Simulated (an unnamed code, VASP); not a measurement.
# MnS (Browneite): VASP beside the unnamed code, part 2 of 2

One calculation is typed for both programs; each brings its own data sets and cutoff. How far apart do they land?  The cell comes out of the VASP series on this material, whose earlier steps may have relaxed, scaled or displaced it; both programs get it as it stands.

VASP 6.6.1 and the unnamed code.

So far: The starting structure; VASP: relaxation of cell and atoms, PBE.

## (3) the unnamed code: relaxation of cell and atoms, PBE

Level of this step: the unnamed code beside VASP: Kohn-Sham DFT, plane waves, PBE (unnamed code).

The unnamed code runs on its default PAW (the set named soft_2) files.

The same cell, functional, mesh and smearing now go to the unnamed code, which takes its cutoff from its data sets.

The input, input.yaml:

```yaml
crystal:
  lattice:
    - [0.0, 2.7943229807, 2.7943229807]
    - [2.7943229807, 0.0, 2.7943229807]
    - [5.4248619972, 5.4248619972, 0.1637839644]
  atoms:
    - { symbol: Mn, position: [0.9999335089, 0.9999335089, 9.97366e-05], spin: 4.0 }
    - { symbol: Mn, position: [0.9999335089, 0.9999335089, 0.5000997366], spin: -4.0 }
    - { symbol: S, position: [0.7500664911, 0.7500664911, 0.3749002634] }
    - { symbol: S, position: [0.7500664911, 0.7500664911, 0.8749002634] }
hamiltonian:
  xc: pbe
  pseudopotentials: { kind: paw }
magnetization:
  spin_polarized: true
kpoints:
  mp_grid: { grid: [6, 6, 6] }
scf:
  occupations: { method: gaussian, width: 0.03 }
relax:
  f_tol: 0.01
  max_steps: 60
  cell: { stress_tol: 0.05 }
output:
  forces: true
  stress: true
```

Run with:

```
> dft run input.yaml --threads 4 --pin off --max-ram 9216MiB --backend cpu --events-out ev --progress --plain --runs-dir out
```

Numbers of over 12 decimals in the logs are rounded to 6 here.

The program printed:

```text
Engine: dft, aarch64-unknown-linux-gnu
Pseudopotentials: kind: paw
Pseudopotential: Mn, paw, valence charge 15, recommended cutoff 420 eV (normal), Mn.paw
Pseudopotential: S, paw, valence charge 6, recommended cutoff 420 eV (normal), S.paw
Functional definition: PBE
  parameter kappa = 0.804
  parameter beta = 0.066725
  exchange = pbe_x(kappa = kappa, mu = beta*pi^2/3)
  correlation = pbe_c(beta = beta)
Crystal: 4 atoms, lattice volume = 83.438 Å³
Basis set: ecut = 420 eV, 1665 PW (Γ), exchange–correlation on 54×54×108 points (8 copies of the dense FFT grid, shifted against one another)
Bands: 30, of which v1, the nominal top of the filled ones, is band 21 counted from 1 (20 counted from 0)
Symmetry: 6 space group operations
Space group: R3m (ITA 160), of the structure as read, at distance tolerance 4.4e-5 Å
Magnetic group: BNS 160.68 (UNI 1298), of the structure as read, at distance tolerance 4.4e-5 Å
k-points: 32 of 216 (time reversal used)
Non-local potential: Mn, projectors of the file, l = 0: 3, l = 1: 2, l = 2: 3, l = 3: 1
Non-local potential: S, projectors of the file, l = 0: 2, l = 1: 2, l = 2: 2
PAW form: soft (Blöchl's): semilocal exchange-correlation on the pseudo side does not see the compensation charge
PAW one-centre angular grid: Mn, 590 points (default); XC on 64 Gauss nodes
PAW one-centre angular grid: S, 110 points (default); XC on 64 Gauss nodes
Initial density: superposition of atomic densities (chi_scale 0.1, normalization cell, long waves kept (reshape's long-wave potential 0.00 eV rms))
Starting moments: Σ|m| = 8 μB on 2 of 4 sites
Starting magnetic order: antiferromagnet; a translation exchanges its spin sublattices: spin-degenerate at every k-point
Initial wavefunctions: pseudopotential atomic-orbital guess
Functional: x = pbe(κ = 0.804, μ = 0.219515), c = pbe(β = 0.066725)
SCF iter   1: F=—  HF=-9603.432530 eV  |F-HF|=—  |Δ(HF+E_count)|=         —  Δρ=5.02e-2 (↑5.02e-2 ↓5.02e-2)  dr2=4.76e0  dr2_m=7.75e-1  M=0.000 μB ∫|m|=8.675 μB  β_m=0.30  ethr=3.10e-3  ⟨swp⟩=5.0  Hψ=3757  notcnv=0
Mixer restart at iter 1: flushing history
preconditioner: auto → Resta (q_TF=auto, 2.433 Å⁻¹)  ε∞=8.3  [insulator: Δε(μ)=0.486 eV  Ē_g=7.684 eV  σ=0.030 eV  W_gap=1.00  n_scr=22 (ndim 8)  ℏωp=20.7 eV  f_vac=0.000  D(μ)=0.00/eV (n_scr^D=0)  ε∞_Penn≈8.3]
spin=Collinear: Resta preconditioning applied to the charge; magnetization (m = ρ↑ − ρ↓) channel mixes plain (no charge-response kernel on spin).
SCF iter   2: F=—  HF=-9603.829930 eV  |F-HF|=—  |Δ(HF+E_count)|=   3.97e-1  Δρ=2.49e-2 (↑2.49e-2 ↓2.49e-2)  dr2=1.20e0  dr2_m=2.47e-1  M=0.000 μB ∫|m|=8.730 μB  β_m=0.42  ethr=3.10e-3  ⟨swp⟩=3.7  Hψ=2082  notcnv=0  defer=116
SCF iter   3: F=—  HF=-9604.191020 eV  |F-HF|=—  |Δ(HF+E_count)|=   3.61e-1  Δρ=9.28e-3 (↑9.28e-3 ↓9.28e-3)  dr2=2.41e-1  dr2_m=2.92e-2  M=0.000 μB ∫|m|=8.801 μB  β_m=0.61  ethr=2.86e-3  ⟨swp⟩=2.1  Hψ=1294  notcnv=0  defer=116
SCF iter   4: F=—  HF=-9604.211148 eV  |F-HF|=—  |Δ(HF+E_count)|=         —  Δρ=3.35e-3 (↑3.35e-3 ↓3.35e-3)  dr2=2.46e-2  dr2_m=1.52e-3  M=0.000 μB ∫|m|=8.884 μB  β_m=0.61  ethr=5.74e-4  ⟨swp⟩=2.3  Hψ=1742  notcnv=0  defer=106
Mixer restart at iter 4: flushing history
SCF iter   5: F=—  HF=-9604.222040 eV  |F-HF|=—  |Δ(HF+E_count)|=   1.09e-2  Δρ=1.06e-3 (↑1.06e-3 ↓1.06e-3)  dr2=5.66e-3  dr2_m=1.02e-4  M=0.000 μB ∫|m|=8.897 μB  β_m=0.70  ethr=5.87e-5  ⟨swp⟩=2.5  Hψ=1568  notcnv=0  defer=106
SCF iter   6: F=—  HF=-9604.224841 eV  |F-HF|=—  |Δ(HF+E_count)|=   2.80e-3  Δρ=1.03e-3 (↑1.03e-3 ↓1.03e-3)  dr2=3.11e-3  dr2_m=4.10e-5  M=0.000 μB ∫|m|=8.902 μB  β_m=0.79  ethr=1.35e-5  ⟨swp⟩=3.0  Hψ=1684  notcnv=0  defer=106
SCF iter   7: F=—  HF=-9604.226638 eV  |F-HF|=—  |Δ(HF+E_count)|=   1.80e-3  Δρ=4.38e-4 (↑4.38e-4 ↓4.38e-4)  dr2=4.11e-4  dr2_m=2.71e-5  M=0.000 μB ∫|m|=8.908 μB  β_m=0.90  ethr=7.41e-6  ⟨swp⟩=2.7  Hψ=1742  notcnv=0  defer=106
SCF iter   8: F=—  HF=-9604.226793 eV  |F-HF|=—  |Δ(HF+E_count)|=   1.56e-4  Δρ=9.48e-5 (↑9.48e-5 ↓9.48e-5)  dr2=3.63e-5  dr2_m=1.11e-7  M=0.000 μB ∫|m|=8.907 μB  β_m=0.95  ethr=9.78e-7  ⟨swp⟩=2.0  Hψ=1473  notcnv=0  defer=106
SCF iter   9: F=—  HF=-9604.226839 eV  |F-HF|=—  |Δ(HF+E_count)|=   4.57e-5  Δρ=7.90e-6 (↑7.90e-6 ↓7.90e-6)  dr2=2.21e-7  dr2_m=2.78e-9  M=0.000 μB ∫|m|=8.907 μB  β_m=0.97  ethr=8.64e-8  ⟨swp⟩=2.0  Hψ=1340  notcnv=0  defer=106
SCF iter  10: F=—  HF=-9604.226840 eV  |F-HF|=—  |Δ(HF+E_count)|=   7.80e-7  Δρ=2.41e-6 (↑2.41e-6 ↓2.41e-6)  dr2=1.71e-8  dr2_m=1.16e-9  M=0.000 μB ∫|m|=8.907 μB  β_m=0.99  ethr=5.27e-10  ⟨swp⟩=2.0  Hψ=1376  notcnv=0  defer=106
SCF iter  11: F=-9604.226840 eV  HF=-9604.226840 eV  |F-HF|=1.29e-9  |Δ(HF+E_count)|=   3.09e-8  Δρ=7.49e-7 (↑7.49e-7 ↓7.49e-7)  dr2=1.56e-9  dr2_m=7.67e-11  M=0.000 μB ∫|m|=8.907 μB  ethr=4.06e-11  ⟨swp⟩=2.0  Hψ=2703  notcnv=0
SCF 1 converged in 11 iterations: F = -9604.226840 eV  dr2 = 1.56e-9
  greatest PAW one-centre occupation: 1.003 electrons in one spin orbital (limit 2), on the Mn atom at site 1 (counted from 0), in its partial waves of l = 1
relax step   1: F+E_penalty+E_count = -9604.22683989 eV  Δ(F+E_penalty+E_count) = +0.000e0 eV  max|allowed force component| = 4.440e-3 eV/Å  Δτ_max = 0.0000 Å  P = +0.034 GPa  Ω = 83.438 Å³  (11 SCF iters, dr2 threshold 1.00e-7 eV, accepted)
[...]
relax step   2: F+E_penalty+E_count = -9604.22686097 eV  Δ(F+E_penalty+E_count) = -2.108e-5 eV  max|allowed force component| = 1.853e-3 eV/Å  Δτ_max = 0.0003 Å  P = +0.011 GPa  Ω = 83.469 Å³  energy of the carried Pulay correction = -6.265e-6 eV  (5 SCF iters, dr2 threshold 1.66e-8 eV, accepted)
[...]
relax step   3: F+E_penalty+E_count = -9604.22686816 eV  Δ(F+E_penalty+E_count) = -7.196e-6 eV  max|allowed force component| = 1.858e-3 eV/Å  Δτ_max = 0.0000 Å  P = +0.011 GPa  Ω = 83.469 Å³  stress off target by 3.09e-2 GPa  SCF on the basis re-selected at this cell (its energy is not comparable with the rows above)  (6 SCF iters)
basis re-selected at this cell: Δ(F+E_penalty+E_count) = -7.196e-6 eV, ΔP = -0.000 GPa vs the last step (what re-selecting the basis moved, of the pressure what is left beyond the Pulay correction that the steps carried, after the strain that the cell walked since its last selection, with what the two solves' SCF thresholds leave and, on support functions, any second-order correction that the steps lacked; it is no m [...]
SCF converged after 6 iterations
Magnetization: 0.0000 μB (21.0000 up, 21.0000 down)
Absolute magnetization: 8.9091 μB (∫|ρ↑−ρ↓|, with the PAW one-centre terms)
Spin contamination: 4.5354 ħ² per cell (⟨S²⟩ above its minimum at these occupations)
Per-site moments (μB) at R_I (Å): [(3.838703, 0.953660), (-3.838703, 0.953660), (-0.042609, 0.953660), (0.042609, 0.953660)]
Free energy (F): -9604.226868 eV
Harris-Foulkes:  -9604.226868 eV  (|F-HF|=1.82e-12)
Internal energy: -9604.226868 eV  (E = F + TS)
E sigma→0 (E₀):  -9604.226868 eV
Fermi energy:    7.983370 eV
--- Per-component energies (eV) ---
  E_band       = -689.430100
  E_kinetic    = 814.292447
  E_local      = -5505.584095  (includes V_loc(G=0)·N_el)
  E_nonlocal   = 557.349884
  E_hartree    = 2263.838918
  E_xc         = -416.980504
  E_vxc        = -459.606462  (∫ρ·V_xc dr)
  E_paw        = -3811.816600  (= ΣΔE_a)
  E_vpaw       = -623.559780  (= ΣTr[D̂ρ^β])
  E_aug_tail   = -0.000016  (compensation charges beyond the density's cutoff)
  E_ewald      = -3505.326902
  E_smearing   = -0.000000  (= −TS)
  E_closure    = -0.000000  (closes the sum)
  Σ components = -9604.226868   (vs F -9604.226868, Δ=0.00e0)
--- Forces (eV/Å), atoms counted from 1 ---
  atom   1  Mn     0.00185758     0.00185758    -0.00185758
  atom   2  Mn     0.00185758     0.00185758    -0.00185758
  atom   3  S     -0.00185755    -0.00185755     0.00185755
  atom   4  S     -0.00185755    -0.00185755     0.00185755
  max |Σ_I F_I| component: 5.43e-8 eV/Å
--- Stress (GPa, compression-positive) ---
        0.010670      -0.020244       0.020244
       -0.020244       0.010670       0.020244
        0.020244       0.020244       0.010670
  P = ⅓ Tr σ = 0.0107 GPa (0.107 kbar)
--- Relaxed structure (2 steps of the walk, 2 accepted, 1 SCFs on fresh bases) ---
  F+E_penalty+E_count = -9604.22686816 eV   max|allowed force component| = 1.858e-3 eV/Å   (the final SCF, on the basis selected at the relaxed cell)
  cell:  # Å, volume = 83.4687 Å³
    - [-2.6159932184875723e-11, 2.795442, 2.795442]
    - [2.795442, -2.6159932510136374e-11, 2.795442]
    - [5.424049, 5.424049, 0.166834]
  atoms:
    - { symbol: Mn, position: [0.999964, 0.999964, 5.349525447428949e-5] }
    - { symbol: Mn, position: [0.999964, 0.999964, 0.500053] }
    - { symbol: S, position: [0.750036, 0.750036, 0.374947] }
    - { symbol: S, position: [0.750036, 0.750036, 0.874947] }
```

Run time: 5.9 s. Hardware: 4 threads of Arm Neoverse V2, shared host; peak memory 0.43 GiB.

## (4) Side by side

Known differences besides the PAW data sets themselves: both relaxations stop at a tolerance, which leaves soft axes loose, and VASP keeps its plane-wave basis; the data sets hold 42 valence electrons in the unnamed code (default PAW (the set named soft_2) files) and 38 in VASP; the cutoff is 420 eV in the unnamed code and 450 eV in VASP; VASP leaves aspherical gradient terms in its spheres out (LASPH is not set), the unnamed code keeps them; the unnamed code adds a Pulay correction to the stress that steers its cell, VASP none; site moments are counted in spheres of each program's own size. Total energies have different zeros and are not compared.

The two programs side by side:

| quantity | unnamed code | VASP | difference |
| --- | --- | --- | --- |
| volume (Å³) | 83.47 | 83.25 | +0.27 % |
| edge a after relaxation, in the typed setting (Å) | 3.953 | 3.950 | +0.10 % |
| edge c after relaxation, in the typed setting (Å) | 7.673 | 7.666 | +0.08 % |
| moment on Mn1 (μB) | 3.84 | 4.06 | -0.22 |
| moment on Mn2 (μB) | -3.84 | -4.06 | +0.22 |

The walks stopped with 0.01 GPa left in the unnamed code and 0.00 GPa in VASP; each walk ends within a tolerance, so the volume difference is uncertain by about these residues over the bulk modulus, most in soft cells.

## (5) Summary of results

| Quantity | Value |
| --- | --- |
| difference in volume (relaxation of cell and atoms, PBE) | 0.27 % |

The difference in volume is 0.27 % (relaxation of cell and atoms, PBE), within the 1.2 % picked in this series as the mark of a large difference, as far as the stopping tolerances let one tell. How closely two codes agree says nothing of how well the functional describes the real material.

[Lines on the potential files, build, host, timing and source positions are cut from VASP's logs without a mark.]

[Logs are printed without paths, hosts, clocks, repeated set-up lines and the standing remarks that a program may print on its own settings, such as how far it seeks lower states.]

[Hosts, paths, dates, database ids (printed as entryN), source tags and the programs' standing remarks are cut or masked in the printed files.]
